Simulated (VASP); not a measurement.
# NbAu2 (P6/mmm) in VASP: further runs

NbAu2 is run at these levels: PBEsol; tasks: single point.

Everything below comes from runs of VASP 6.6.1. Logs are shortened: lines on timing, memory, paths and dates and some standing lists are left out, and cuts for length are marked.

**1. The cell of the first run**

The structure is hexagonal, space group P6/mmm (No. 191). The conventional cell has a = 4.575 Å, b = 4.575 Å, c = 2.701 Å, α = 90.00°, β = 90.00°, γ = 120.00°. Nb (site symmetry 6/mmm) has 2 Nb at 2.70 Å and 12 Au at 2.97 Å within 3.6 Å. Au (site symmetry -6m2) has 5 Au at 2.64 to 2.70 Å and 6 Nb at 2.97 Å within 3.5 Å.

**2. Single point, PBEsol (16.32 Å³/atom)**

INCAR

```
SYSTEM = NbAu2
PREC     = Accurate       ! precision mode
ENCUT    = 520            ! plane-wave cutoff, eV
EDIFF    = 1E-7           ! SCF threshold, eV
ISMEAR   = 0              ! smearing method
SIGMA    = 0.1            ! smearing width, eV
LREAL    = .FALSE.        ! projectors in reciprocal space
LASPH    = .TRUE.         ! aspherical terms in the spheres
NELM     = 100            ! most SCF steps
ALGO     = Fast           ! electronic algorithm
ISIF     = 2              ! what is computed and relaxed
LWAVE    = .FALSE.        ! write WAVECAR
LCHARG   = .FALSE.        ! write CHGCAR
GGA      = PS             ! functional
NBANDS   = 24             ! bands
```

KPOINTS

```
regular mesh
0
G
  12 12 16
  0 0 0
```

POSCAR

```
NbAu2
1.0
    4.5748497948      0.0000000000      0.0000000000
   -2.2874248974      3.9619361408      0.0000000000
    0.0000000000      0.0000000000      2.7006815112
Nb Au
1 2
Direct
    0.0000000000      0.0000000000      0.0000000000
    0.3333333333      0.6666666667      0.5000000000
    0.6666666667      0.3333333333      0.5000000000
```

Potentials or basis: VASP PAW PBE potentials, release 64 (Nb_sv, Au).

The run is started by

```sh
cat potpaw_PBE.64/Nb_sv/POTCAR potpaw_PBE.64/Au/POTCAR > POTCAR
mpirun -np 1 vasp_std > vasp.out
```

OUTCAR:

```text
SYSTEM = NbAu2
   PREC = Accurate
   ENCUT = 520
   EDIFF = 1E-7
   ISMEAR = 0
   LREAL = .FALSE.
   LASPH = .TRUE.
   NELM = 100
   ISIF = 2
   GGA = PS

 ion  position               nearest neighbor table
   1  0.000  0.000  0.000-   2 2.97   3 2.97   2 2.97   3 2.97   3 2.97   3 2.97   2 2.97   2 2.97
                             3 2.97   3 2.97   2 2.97   2 2.97
   2  0.333  0.667  0.500-   3 2.64   3 2.64   3 2.64   1 2.97   1 2.97   1 2.97   1 2.97   1 2.97
                             1 2.97
   3  0.667  0.333  0.500-   2 2.64   2 2.64   2 2.64   1 2.97   1 2.97   1 2.97   1 2.97   1 2.97
                             1 2.97

  LATTYP: Found a hexagonal cell.
 ALAT       =     4.5748497948
 C/A-ratio  =     0.5903322803

  Lattice vectors:

 A1 = (   4.5748497948,   0.0000000000,   0.0000000000)
 A2 = (  -2.2874248974,   3.9619361408,   0.0000000000)
 A3 = (   0.0000000000,   0.0000000000,   2.7006815112)

Analysis of symmetry for initial positions (statically):
=====================================================================
 Subroutine PRICEL returns:
 Original cell was already a primitive cell.

 Routine SETGRP: Setting up the symmetry group for a
 hexagonal supercell.

 Subroutine GETGRP returns: Found 24 space group operations
 (whereof 24 operations were pure point group operations)
 out of a pool of 24 trial point group operations.

The static configuration has the point symmetry D_6h.

Analysis of symmetry for dynamics (positions and initial velocities):
=====================================================================
 Subroutine PRICEL returns:
 Original cell was already a primitive cell.

 Routine SETGRP: Setting up the symmetry group for a
 hexagonal supercell.

 Subroutine GETGRP returns: Found 24 space group operations
 (whereof 24 operations were pure point group operations)
 out of a pool of 24 trial point group operations.

The dynamic configuration has the point symmetry D_6h.

 Subroutine INISYM returns: Found 24 space group operations
 (whereof 24 operations are pure point group operations),
 and found     1 'primitive' translations

----------------------------------------------------------------------------------------

                                     Primitive cell

  volume of cell :      48.9506

  direct lattice vectors                    reciprocal lattice vectors
     4.574849795  0.000000000  0.000000000     0.218586412  0.126200924  0.000000000
    -2.287424897  3.961936141  0.000000000     0.000000000  0.252401847  0.000000000
     0.000000000  0.000000000  2.700681511     0.000000000  0.000000000  0.370276908

  length of vectors
     4.574849795  4.574849795  2.700681511     0.252401847  0.252401847  0.370276908

  position of ions in fractional coordinates (direct lattice)
     0.000000000  0.000000000  0.000000000
     0.333333333  0.666666667  0.500000000
     0.666666667  0.333333333  0.500000000

  ion indices of the primitive-cell ions
   primitive index   ion index
                 1           1
                 2           2
                 3           3

----------------------------------------------------------------------------------------

 KPOINTS: regular mesh

Automatic generation of k-mesh.
 Grid dimensions read from file:
 generate k-points for:   12   12   16

 Generating k-lattice:

  Cartesian coordinates                     Fractional coordinates (reciprocal lattice)
     0.018215534  0.010516744  0.000000000     0.083333333  0.000000000  0.000000000
     0.000000000  0.021033487  0.000000000     0.000000000  0.083333333  0.000000000
     0.000000000  0.000000000  0.023142307     0.000000000  0.000000000  0.062500000

  Length of vectors
     0.021033487  0.021033487  0.023142307

  Shift w.r.t. Gamma in fractional coordinates (k-lattice)
     0.000000000  0.000000000  0.000000000

 Subroutine IBZKPT returns following result:
 ===========================================

 Found    171 irreducible k-points:

 Following reciprocal coordinates:
            Coordinates               Weight
  0.000000  0.000000  0.000000      1.000000
  0.083333  0.000000  0.000000      6.000000
  0.166667  0.000000  0.000000      6.000000
  0.250000 -0.000000  0.000000      6.000000
  0.333333  0.000000  0.000000      6.000000
  0.416667  0.000000  0.000000      6.000000
[... 16 lines left out ...]
  0.250000 -0.000000  0.062500     12.000000
  0.333333  0.000000  0.062500     12.000000
 [... further k-points ...]
   k-points           NKPTS =    171   k-points in BZ     NKDIM =    171   number of bands    NBANDS=     24
   number of dos      NEDOS =    301   number of ions     NIONS =      3
   total plane-waves  NPLWV =  25920
   dimension x,y,z NGX =    36 NGY =   36 NGZ =   20
   dimension x,y,z NGXF=    72 NGYF=   72 NGZF=   40
   ions per type =               1   2
   NGX,Y,Z   is equivalent  to a cutoff of  13.08, 13.08, 12.31 a.u.
   NGXF,Y,Z  is equivalent  to a cutoff of  26.16, 26.16, 24.62 a.u.
 SYSTEM =  NbAu2
   PREC   = accura    normal or accurate (medium, high low for compatibility)
   ISTART =      0    job   : 0-new  1-cont  2-samecut
   ICHARG =      2    charge: 1-file 2-atom 10-const
   ISPIN  =      1    spin polarized calculation?
   LNONCOLLINEAR =      F non collinear calculations
   LSORBIT =      F    spin-orbit coupling
   LASPH  =      T    aspherical Exc in radial PAW
   ENCUT  =  520.0 eV  38.22 Ry    6.18 a.u.   8.51  8.51  5.02*2*pi/ulx,y,z
   NELM   =    100;   NELMIN=  2; NELMDL= -5     # of ELM steps
   EDIFF  = 0.1E-06   stopping-criterion for ELM
   LREAL  =      F    real-space projection
   EDIFFG = 0.1E-05   stopping-criterion for IOM
   NSW    =      0    number of steps for IOM
   IBRION =     -1    ionic relax: 0-MD 1-quasi-New 2-CG
   NFREE  =      0    steps in history (QN), initial steepest desc. (CG)
   ISIF   =      2    stress and relaxation
   ISYM   =      2    0-nonsym 1-usesym 2-fastsym
   POTIM  = 0.5000    time-step for ionic-motion
   TEBEG  =    0.0;   TEEND  =   0.0 temperature during run
   PSTRESS=    0.0 pullay stress
   NELECT =      35.0000    total number of electrons
   NUPDOWN=      -1.0000    fix difference up-down
   EMIN   =  10.00;   EMAX   =-10.00  energy-range for DOS
   EFERMI =   0.00;   METHOD = LEGACY
   ISMEAR =     0;   SIGMA  =   0.10  broadening in eV -4-tet -1-fermi 0-gaus
   EFERMI_NEDOS =   21; number of points for ismear=-14 and -15
   IALGO  =     68    algorithm
   IMIX   =      4    mixing-type and parameters
     AMIX     =   0.40;   BMIX     =  1.00
     AMIX_MAG =   1.60;   BMIX_MAG =  1.00
  volume/ion in A,a.u.               =      16.32       110.11
  Fermi-wavevector in a.u.,A,eV,Ry     =   1.463901  2.766371 29.157357  2.143005
  Thomas-Fermi vector in A             =   2.579941
   LORBIT       =      0    0 simple, 1 ext, 2 COOP (PROOUT), +10 PAW based schemes
   GGA     = PS    functional components
   LHFCALC =     F    Hartree Fock is set to
   AEXX    =    0.0000 exact exchange contribution
   IVDW    =     0    specifies the selected vdW correction
   LEPSILON=     F    determine dielectric tensor
   LRPA    =     F    only Hartree local field effects (RPA)
 non-spin polarized calculation
 RMM-DIIS sequential band-by-band and
 Gauss-broadening in eV      SIGMA  =   0.10
  energy-cutoff  :      520.00
  volume of cell :       48.95
 maximum number of plane-waves:      1348
 NGX is ok and might be reduce to    36
   NGX = 17   NGY = 17   NGZ = 11

 number of electron      35.0000000 magnetization

 Free energy of the ion-electron system (eV)
  ---------------------------------------------------
  ext. energy  EPLUGINS =         0.00000000
  ---------------------------------------------------
  free energy    TOTEN  =       -19.37439134 eV

  energy without entropy =      -19.36891521  energy(sigma->0) =      -19.37165327

 E-fermi :  11.7302     XC(G=0): -13.1688

 val. band max:       11.7235250374   @ k =   0.0833   0.0000   0.3750
 cond. band min:      11.7357819239   @ k =   0.0000   0.0000   0.2500
 fundamental gap:      0.0122568864
 Fermi energy:        11.7301566432

 k-point     1 :       0.0000    0.0000    0.0000
  band No.  band energies     occupation
      1     -43.8396      2.00000
      2     -20.0021      2.00000
      3     -20.0021      2.00000
      4     -18.9783      2.00000
      5       1.5012      2.00000
      6       4.0036      2.00000
[... 16 lines left out ...]
     23      17.9135      0.00000
     24      19.4278      0.00000

 k-point     2 :       0.0833    0.0000    0.0000
  band No.  band energies     occupation
      1     -43.8395      2.00000
      2     -20.0032      2.00000
      3     -20.0021      2.00000
      4     -18.9783      2.00000
      5       1.5887      2.00000
      6       4.0310      2.00000
[... 16 lines left out ...]
     23      17.1957      0.00000
     24      19.6001      0.00000

 k-point     3 :       0.1667    0.0000    0.0000
  band No.  band energies     occupation
      1     -43.8394      2.00000
      2     -20.0060      2.00000
      3     -20.0020      2.00000
      4     -18.9785      2.00000
      5       1.8421      2.00000
      6       4.1120      2.00000
[... 16 lines left out ...]
     23      16.0618      0.00000
     24      19.8320      0.00000
[... 514 lines left out ...]
 k-point    23 :       0.2500   -0.0000    0.0625
  band No.  band energies     occupation
      1     -43.8321      2.00000
      2     -20.0027      2.00000
      3     -19.9951      2.00000
      4     -19.0386      2.00000
      5       2.3377      2.00000
      6       4.3136      2.00000
[... 16 lines left out ...]
     23      16.4159      0.00000
     24      20.2959      0.00000

 k-point    24 :       0.3333    0.0000    0.0625
  band No.  band energies     occupation
      1     -43.8319      2.00000
      2     -20.0063      2.00000
      3     -19.9950      2.00000
      4     -19.0387      2.00000
      5       2.8084      2.00000
      6       4.1144      2.00000
[... 16 lines left out ...]
     23      17.1110      0.00000
     24      21.0745      0.00000

 [... further k-points ...]

------------------------ aborting loop because EDIFF is reached ----------------------------------------

  FORCE on cell =-STRESS in cart. coord.  units (eV):
  Direction    XX          YY          ZZ          XY          YZ          ZX
  --------------------------------------------------------------------------------------
  -------------------------------------------------------------------------------------
  Total        1.9014673      1.9014673      1.9545966      0.0000000     -0.0000000      0.0000000
  in kB       62.2360116     62.2360116     63.9749639      0.0000000     -0.0000000      0.0000000
  external PRESSURE =      62.8156624 kB  Pullay stress =       0.0000000 kB

 VOLUME and BASIS-vectors are now :
 -----------------------------------------------------------------------------
  energy-cutoff  :      520.00
  volume of cell :       48.95
      direct lattice vectors                 reciprocal lattice vectors
     4.574849795  0.000000000  0.000000000     0.218586412  0.126200924  0.000000000
    -2.287424897  3.961936141  0.000000000     0.000000000  0.252401847  0.000000000
     0.000000000  0.000000000  2.700681511     0.000000000  0.000000000  0.370276908

 POSITION                                       TOTAL-FORCE (eV/Angst)
 -----------------------------------------------------------------------------------
      0.00000      0.00000      0.00000        -0.000000      0.000000      0.000000
     -0.00000      2.64129      1.35034         0.000000     -0.000000     -0.000000
      2.28742      1.32065      1.35034        -0.000000      0.000000      0.000000
 -----------------------------------------------------------------------------------
    total drift:                                0.000000      0.000000     -0.000000

  FREE ENERGIE OF THE ION-ELECTRON SYSTEM (eV)
  ---------------------------------------------------
  free  energy   TOTEN  =       -19.3743913399 eV

  energy  without entropy=      -19.3689152093  energy(sigma->0) =      -19.37165327
```

Wall time 2.8 min (1 thread of Intel Xeon Platinum 8559C (Emerald Rapids), shared host); peak memory 0.3 GiB.

What came out:

| Item | Value |
| --- | --- |
| Free energy | -19.3744 eV |
| Pressure | 6.3 GPa |
| Band gap on the k mesh | zero (an odd number of electrons rules out a gap without spin polarisation) |

Levels at points of the mesh, in eV from the Fermi level:
```csv
k point,band 16,band 17,band 18,band 19,band 20,band 21
"(0.00, 0.00, 0.00)",-2.58,-2.38,-2.38,2.85,2.85,2.85
"(0.50, 0.00, 0.00)",-2.92,-2.44,-0.85,0.54,0.70,2.49
"(0.00, 0.00, 0.50)",0.11,0.11,0.45,1.72,1.72,5.56
"(0.50, 0.00, 0.50)",-1.10,-1.07,0.34,0.93,1.26,2.66
```

Caveat: the cell stands under pressure; the PAW data sets were made with another functional, which shifts forces and pressure a little; spin-orbit coupling is left out, which moves the levels of the heavy elements.

**3. Single point, PBEsol**

This run uses another cell than the first one, of 16.69 Å³/atom.

INCAR

```
PREC = Accurate
ENCUT = 520
EDIFF = 1E-6
ISMEAR = 0
SIGMA = 0.1
LREAL = F
LASPH = T
NELM = 80
ALGO = Fast
ISIF = 2
LWAVE = F
LCHARG = F
GGA = PS
NBANDS = 24
```

KPOINTS

```
Automatic mesh
0
Gamma
  12 12 16
```

POSCAR

```
NbAu2
1.0
    4.6100000000      0.0000000000      0.0000000000
   -2.3050000000      3.9923771114      0.0000000000
    0.0000000000      0.0000000000      2.7200000000
Nb Au
1 2
Direct
    0.0000000000      0.0000000000      0.0000000000
    0.3333333333      0.6666666667      0.5000000000
    0.6666666667      0.3333333333      0.5000000000
```

Potentials or basis: VASP PAW PBE potentials, release 64 (Nb_sv, Au).

The run is started by

```sh
cat potpaw_PBE.64/Nb_sv/POTCAR potpaw_PBE.64/Au/POTCAR > POTCAR
mpirun -np 1 vasp_std > vasp.out
```

It took 2.5 min on 1 thread of Intel Xeon Platinum 8559C (Emerald Rapids), shared host; peak memory 0.31 GiB.

The run converged. Its results:

```
Free energy            : -19.4008 eV
Pressure               : 1.1 GPa
Band gap on the k mesh : zero (an odd number of electrons rules out a gap without spin polarisation)
```

Stress tensor (GPa, compression positive):
```
1.02 0.00 0.00
0.00 1.02 0.00
0.00 0.00 1.31
```

Levels at points of the mesh, in eV from the Fermi level:
```tsv
k point	band 14	band 15	band 16	band 17	band 18	band 19	band 20	band 21	band 22	band 23
(0.00, 0.00, 0.00)	-3.41	-3.41	-2.51	-2.29	-2.29	2.75	2.78	2.78	6.03	6.03
(0.50, 0.00, 0.00)	-3.59	-3.14	-2.89	-2.37	-0.80	0.53	0.67	2.43	2.85	5.80
(0.00, 0.00, 0.50)	-3.56	-1.89	0.09	0.09	0.39	1.67	1.67	5.52	6.04	6.08
(0.50, 0.00, 0.50)	-3.22	-2.55	-1.08	-1.04	0.37	0.88	1.23	2.59	4.42	6.43
```

Caveat: the PAW data sets were made with another functional, which shifts forces and pressure a little; spin-orbit coupling is left out, which moves the levels of the heavy elements.
